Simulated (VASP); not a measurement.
# CdSe (F-43m) in VASP: single point with PBE0

Aim: the single point of CdSe with PBE0.

Program: VASP 6.6.1. These are calculated values, not measurements. Logs are shortened: lines on timing, memory, paths and dates and some standing lists are left out, and cuts for length are marked.

## (1) The cell of the first run

The structure is cubic, space group F-43m (No. 216). The conventional cell has a = 6.050 Å, b = 6.050 Å, c = 6.050 Å, α = 90.00°, β = 90.00°, γ = 90.00°. Within 3.5 Å of Cd (site symmetry -43m) lie 4 Se at 2.62 Å. Se (site symmetry -43m) has 4 Cd at 2.62 Å within 3.5 Å.

## (2) Single point, PBE0

Input file POSCAR:

```
CdSe
1.0
    0.0000000000      3.0250000000      3.0250000000
    3.0250000000      0.0000000000      3.0250000000
    3.0250000000      3.0250000000      0.0000000000
Cd Se
1 1
Direct
    0.0000000000      0.0000000000      0.0000000000
    0.7500000000      0.7500000000      0.7500000000
```

Input file INCAR.step1:

```
SYSTEM = CdSe
  PREC = Accurate
  ENCUT = 520
  EDIFF = 1E-5
  ISMEAR = 0
  SIGMA = 0.01
  LREAL = .False.
  LASPH = .True.
  NELM = 100
  ALGO = Normal
  ISIF = 2
  LWAVE = .True.
  LCHARG = .False.
  GGA = PE
  NBANDS = 16
  LUSENCCL = .False.
```

Input file INCAR.step2:

```
SYSTEM = CdSe
  PREC = Accurate
  ENCUT = 520
  EDIFF = 1E-6
  ISMEAR = 0
  SIGMA = 0.01
  LREAL = .False.
  LASPH = .True.
  NELM = 100
  ALGO = Normal
  ISIF = 2
  LWAVE = .False.
  LCHARG = .False.
  GGA = PE
  LHFCALC = .True.
  AEXX = 0.25
  PRECFOCK = Normal
  ISTART = 1
  NBANDS = 16
  LUSENCCL = .False.
```

Input file KPOINTS:

```
Automatic mesh
0
Gamma
  4 4 4
  0 0 0
```

Potentials or basis: VASP PAW PBE potentials, release 64 (Cd, Se).

Launch:

```console
$ cat potpaw_PBE.64/Cd/POTCAR potpaw_PBE.64/Se/POTCAR > POTCAR
$ cp INCAR.step1 INCAR
$ mpirun -np 1 vasp_std > vasp.out
$ cp INCAR.step2 INCAR
$ mpirun -np 1 vasp_std > vasp.out
```

OUTCAR:

```text
SYSTEM = CdSe
   PREC = Accurate
   ENCUT = 520
   EDIFF = 1E-6
   ISMEAR = 0
   LREAL = .False.
   LASPH = .True.
   NELM = 100
   ISIF = 2
   GGA = PE
   LHFCALC = .True.
   AEXX = 0.25
   PRECFOCK = Normal
   ISTART = 1

 ion  position               nearest neighbor table
   1  0.000  0.000  0.000-   2 2.62   2 2.62   2 2.62   2 2.62
   2  0.750  0.750  0.750-   1 2.62   1 2.62   1 2.62   1 2.62

  LATTYP: Found a face centered cubic cell.
 ALAT       =     6.0500000000

  Lattice vectors:

 A1 = (   0.0000000000,   3.0250000000,   3.0250000000)
 A2 = (   3.0250000000,   0.0000000000,   3.0250000000)
 A3 = (   3.0250000000,   3.0250000000,   0.0000000000)

Analysis of symmetry for initial positions (statically):
=====================================================================
 Subroutine PRICEL returns:
 Original cell was already a primitive cell.

 Routine SETGRP: Setting up the symmetry group for a
 face centered cubic supercell.

 Subroutine GETGRP returns: Found 24 space group operations
 (whereof 24 operations were pure point group operations)
 out of a pool of 48 trial point group operations.

The static configuration has the point symmetry T_d .

Analysis of symmetry for dynamics (positions and initial velocities):
=====================================================================
 Subroutine PRICEL returns:
 Original cell was already a primitive cell.

 Routine SETGRP: Setting up the symmetry group for a
 face centered cubic supercell.

 Subroutine GETGRP returns: Found 24 space group operations
 (whereof 24 operations were pure point group operations)
 out of a pool of 48 trial point group operations.

The dynamic configuration has the point symmetry T_d .

 Subroutine INISYM returns: Found 24 space group operations
 (whereof 24 operations are pure point group operations),
 and found     1 'primitive' translations

----------------------------------------------------------------------------------------

                                     Primitive cell

  volume of cell :      55.3613

  direct lattice vectors                    reciprocal lattice vectors
     0.000000000  3.025000000  3.025000000    -0.165289256  0.165289256  0.165289256
     3.025000000  0.000000000  3.025000000     0.165289256 -0.165289256  0.165289256
     3.025000000  3.025000000  0.000000000     0.165289256  0.165289256 -0.165289256

  length of vectors
     4.277996026  4.277996026  4.277996026     0.286289390  0.286289390  0.286289390

  position of ions in fractional coordinates (direct lattice)
     0.000000000  0.000000000  0.000000000
     0.750000000  0.750000000  0.750000000

  ion indices of the primitive-cell ions
   primitive index   ion index
                 1           1
                 2           2

----------------------------------------------------------------------------------------

 KPOINTS: Automatic mesh

Automatic generation of k-mesh.
 Grid dimensions read from file:
 generate k-points for:    4    4    4

 Generating k-lattice:

  Cartesian coordinates                     Fractional coordinates (reciprocal lattice)
    -0.041322314  0.041322314  0.041322314     0.250000000  0.000000000  0.000000000
     0.041322314 -0.041322314  0.041322314     0.000000000  0.250000000  0.000000000
     0.041322314  0.041322314 -0.041322314     0.000000000  0.000000000  0.250000000

  Length of vectors
     0.071572347  0.071572347  0.071572347

  Shift w.r.t. Gamma in fractional coordinates (k-lattice)
     0.000000000  0.000000000  0.000000000

 Subroutine IBZKPT returns following result:
 ===========================================

 Found      8 irreducible k-points:

 Following reciprocal coordinates:
            Coordinates               Weight
  0.000000  0.000000  0.000000      1.000000
  0.250000  0.000000  0.000000      8.000000
  0.500000  0.000000  0.000000      4.000000
  0.250000  0.250000  0.000000      6.000000
  0.500000  0.250000  0.000000     24.000000
 -0.250000  0.250000  0.000000     12.000000
  0.500000  0.500000  0.000000      3.000000
 -0.250000  0.500000  0.250000      6.000000
   k-points           NKPTS =      8   k-points in BZ     NKDIM =     64   number of bands    NBANDS=     16
   number of dos      NEDOS =    301   number of ions     NIONS =      2
   total plane-waves  NPLWV =  32768
   dimension x,y,z NGX =    32 NGY =   32 NGZ =   32
   dimension x,y,z NGXF=    64 NGYF=   64 NGZF=   64
   ions per type =               1   1
   NGX,Y,Z   is equivalent  to a cutoff of  12.44, 12.44, 12.44 a.u.
   NGXF,Y,Z  is equivalent  to a cutoff of  24.87, 24.87, 24.87 a.u.
 SYSTEM =  CdSe
   PREC   = accura    normal or accurate (medium, high low for compatibility)
   ISTART =      1    job   : 0-new  1-cont  2-samecut
   ICHARG =      0    charge: 1-file 2-atom 10-const
   ISPIN  =      1    spin polarized calculation?
   LNONCOLLINEAR =      F non collinear calculations
   LSORBIT =      F    spin-orbit coupling
   LASPH  =      T    aspherical Exc in radial PAW
   ENCUT  =  520.0 eV  38.22 Ry    6.18 a.u.   7.95  7.95  7.95*2*pi/ulx,y,z
   NELM   =    100;   NELMIN=  2; NELMDL=  0     # of ELM steps
   EDIFF  = 0.1E-05   stopping-criterion for ELM
   LREAL  =      F    real-space projection
   EDIFFG = 0.1E-04   stopping-criterion for IOM
   NSW    =      0    number of steps for IOM
   IBRION =     -1    ionic relax: 0-MD 1-quasi-New 2-CG
   NFREE  =      0    steps in history (QN), initial steepest desc. (CG)
   ISIF   =      2    stress and relaxation
   ISYM   =      3    0-nonsym 1-usesym 2-fastsym
   POTIM  = 0.5000    time-step for ionic-motion
   TEBEG  =    0.0;   TEEND  =   0.0 temperature during run
   PSTRESS=    0.0 pullay stress
   NELECT =      18.0000    total number of electrons
   NUPDOWN=      -1.0000    fix difference up-down
   EMIN   =  10.00;   EMAX   =-10.00  energy-range for DOS
   EFERMI =   0.00;   METHOD = LEGACY
   ISMEAR =     0;   SIGMA  =   0.01  broadening in eV -4-tet -1-fermi 0-gaus
   EFERMI_NEDOS =   21; number of points for ismear=-14 and -15
   IALGO  =     38    algorithm
   IMIX   =      1    mixing-type and parameters
     AMIX     =   0.40;   BMIX     =  1.00
     AMIX_MAG =   1.60;   BMIX_MAG =  1.00
  volume/ion in A,a.u.               =      27.68       186.80
  Fermi-wavevector in a.u.,A,eV,Ry     =   1.125720  2.127302 17.241915  1.267245
  Thomas-Fermi vector in A             =   2.262398
   LORBIT       =      0    0 simple, 1 ext, 2 COOP (PROOUT), +10 PAW based schemes
   GGA     = PE    functional components
   LHFCALC =     T    Hartree Fock is set to
   PRECFOCK=normal    Normal, Fast or Accurate (Low or Medium for compatibility)
   ENCUT4O =  -1.0   cutoff for four orbital integrals eV
   NKREDX  =     1    reduce k-point grid by
   NKREDY  =     1    reduce k-point grid by
   NKREDZ  =     1    reduce k-point grid by
   AEXX    =    0.2500 exact exchange contribution
   HFSCREEN=    0.0000 screening length (either q_TF or 0.3 A-1)
   HFSCREENC=   0.0000 screening length for correlation (either q_TF or 0.3 A-1)
   ENCUTFOCK=  -1.0 apply spherical cutoff to Coloumb kernel
   IVDW    =     0    specifies the selected vdW correction
   LEPSILON=     F    determine dielectric tensor
   LRPA    =     F    only Hartree local field effects (RPA)
 non-spin polarized calculation
 Gauss-broadening in eV      SIGMA  =   0.01
  energy-cutoff  :      520.00
  volume of cell :       55.36
 maximum number of plane-waves:      1524
  NGX = 24; NGY = 24; NGZ = 24

 number of electron      17.9999996 magnetization

 Free energy of the ion-electron system (eV)
  ---------------------------------------------------
  ext. energy  EPLUGINS =         0.00000000
  ---------------------------------------------------
  free energy    TOTEN  =        -7.36708532 eV

  energy without entropy =       -7.36708532  energy(sigma->0) =       -7.36708532

 E-fermi :   0.1911     XC(G=0):  -7.0689

 val. band max:        0.1035678369   @ k =   0.0000   0.0000   0.0000
 cond. band min:       2.4046467932   @ k =   0.0000   0.0000   0.0000
 fundamental gap:      2.3010789564
 Fermi energy:         0.1910634006

 k-point     1 :       0.0000    0.0000    0.0000
  band No.  band energies     occupation
      1     -13.7390      2.00000
      2      -9.1331      2.00000
      3      -9.1331      2.00000
      4      -9.1331      2.00000
      5      -8.7387      2.00000
      6      -8.7387      2.00000
      7       0.1036      2.00000
      8       0.1036      2.00000
      9       0.1036      2.00000
     10       2.4046      0.00000
     11       7.8266      0.00000
     12       7.8266      0.00000
     13       7.8266      0.00000
     14      11.9173      0.00000
     15      13.1625      0.00000
     16      13.1625      0.00000

 k-point     2 :       0.2500    0.0000    0.0000
  band No.  band energies     occupation
      1     -13.5276      2.00000
      2      -9.0763      2.00000
      3      -9.0763      2.00000
      4      -8.8911      2.00000
      5      -8.7374      2.00000
      6      -8.7374      2.00000
      7      -2.7515      2.00000
      8      -0.3411      2.00000
      9      -0.3411      2.00000
     10       4.1371      0.00000
     11       7.8805      0.00000
     12       8.3836      0.00000
     13       8.3836      0.00000
     14      12.0449      0.00000
     15      12.0449      0.00000
     16      12.0568      0.00000

 k-point     3 :       0.5000    0.0000    0.0000
  band No.  band energies     occupation
      1     -13.3154      2.00000
      2      -9.0346      2.00000
      3      -9.0346      2.00000
      4      -8.7172      2.00000
      5      -8.7172      2.00000
      6      -8.3904      2.00000
      7      -4.7274      2.00000
      8      -0.7289      2.00000
      9      -0.7289      2.00000
     10       4.2371      0.00000
     11       8.3194      0.00000
     12       8.3194      0.00000
     13       9.3857      0.00000
     14      12.1094      0.00000
     15      14.3419      0.00000
     16      14.3419      0.00000

 k-point     4 :       0.2500    0.2500    0.0000
  band No.  band energies     occupation
      1     -13.4589      2.00000
      2      -9.0082      2.00000
      3      -9.0082      2.00000
      4      -8.9427      2.00000
      5      -8.7381      2.00000
      6      -8.7101      2.00000
      7      -2.6033      2.00000
      8      -1.0411      2.00000
      9      -1.0411      2.00000
     10       5.1381      0.00000
     11       6.0271      0.00000
     12       9.6787      0.00000
     13       9.7051      0.00000
     14       9.7051      0.00000
     15      13.7091      0.00000
     16      15.5196      0.00000

 k-point     5 :       0.5000    0.2500    0.0000
  band No.  band energies     occupation
      1     -13.2514      2.00000
      2      -8.9852      2.00000
      3      -8.9470      2.00000
      4      -8.8052      2.00000
      5      -8.7059      2.00000
      6      -8.3459      2.00000
      7      -4.2110      2.00000
      8      -2.0993      2.00000
      9      -1.3879      2.00000
     10       5.5225      0.00000
     11       7.0847      0.00000
     12       9.0101      0.00000
     13       9.9689      0.00000
     14      12.0541      0.00000
     15      14.5905      0.00000
     16      15.2377      0.00000

 k-point     6 :      -0.2500    0.2500    0.0000
  band No.  band energies     occupation
      1     -13.3194      2.00000
      2      -9.0068      2.00000
      3      -9.0039      2.00000
      4      -8.7523      2.00000
      5      -8.7494      2.00000
      6      -8.4827      2.00000
      7      -3.8248      2.00000
      8      -2.1709      2.00000
      9      -0.7523      2.00000
     10       5.7457      0.00000
     11       7.6835      0.00000
     12       8.2427      0.00000
     13       9.1242      0.00000
     14      11.5853      0.00000
     15      13.5079      0.00000
     16      15.3438      0.00000

 k-point     7 :       0.5000    0.5000    0.0000
  band No.  band energies     occupation
      1     -13.1841      2.00000
      2      -8.9190      2.00000
      3      -8.8650      2.00000
      4      -8.8650      2.00000
      5      -8.6811      2.00000
      6      -8.3008      2.00000
      7      -4.3687      2.00000
      8      -1.9568      2.00000
      9      -1.9568      2.00000
     10       4.7319      0.00000
     11       5.5986      0.00000
     12      11.2873      0.00000
     13      12.5626      0.00000
     14      12.5626      0.00000
     15      14.5531      0.00000
     16      15.5720      0.00000

 k-point     8 :      -0.2500    0.5000    0.2500
  band No.  band energies     occupation
      1     -13.1860      2.00000
      2      -8.9371      2.00000
      3      -8.9344      2.00000
      4      -8.7786      2.00000
      5      -8.7344      2.00000
      6      -8.1688      2.00000
      7      -4.2252      2.00000
      8      -2.3999      2.00000
      9      -2.3300      2.00000
     10       6.9247      0.00000
     11       7.1841      0.00000
     12       8.4679      0.00000
     13       9.3906      0.00000
     14      12.9144      0.00000
     15      14.7882      0.00000
     16      15.3692      0.00000

------------------------ aborting loop because EDIFF is reached ----------------------------------------

  FORCE on cell =-STRESS in cart. coord.  units (eV):
  Direction    XX          YY          ZZ          XY          YZ          ZX
  --------------------------------------------------------------------------------------
  -------------------------------------------------------------------------------------
  Total        0.9593414      0.9593414      0.9593414     -0.0000000     -0.0000000      0.0000000
  in kB       27.7637174     27.7637174     27.7637174     -0.0000000     -0.0000000      0.0000000
  external PRESSURE =      27.7637174 kB  Pullay stress =       0.0000000 kB

 VOLUME and BASIS-vectors are now :
 -----------------------------------------------------------------------------
  energy-cutoff  :      520.00
  volume of cell :       55.36
      direct lattice vectors                 reciprocal lattice vectors
     0.000000000  3.025000000  3.025000000    -0.165289256  0.165289256  0.165289256
     3.025000000  0.000000000  3.025000000     0.165289256 -0.165289256  0.165289256
     3.025000000  3.025000000  0.000000000     0.165289256  0.165289256 -0.165289256

 POSITION                                       TOTAL-FORCE (eV/Angst)
 -----------------------------------------------------------------------------------
      0.00000      0.00000      0.00000        -0.000000     -0.000000      0.000000
      4.53750      4.53750      4.53750         0.000000      0.000000     -0.000000
 -----------------------------------------------------------------------------------
    total drift:                               -0.000034     -0.000049     -0.000025

  FREE ENERGIE OF THE ION-ELECTRON SYSTEM (eV)
  ---------------------------------------------------
  free  energy   TOTEN  =        -7.3670853242 eV

  energy  without entropy=       -7.3670853242  energy(sigma->0) =       -7.36708532
```

It took 2.3 min on 1 × NVIDIA H100 80GB with 1 thread of Intel Xeon Platinum 8481C at 2.70GHz (Sapphire Rapids), shared host; peak memory 1.2 GiB.

What came out:

* Free energy: -7.3671 eV
* Pressure: 2.8 GPa
* Band gap on the k mesh: 2.30 eV

Caveat: the k points lie up to 0.45 Å⁻¹ apart; the PAW data sets were made with another functional, which shifts forces and pressure a little.
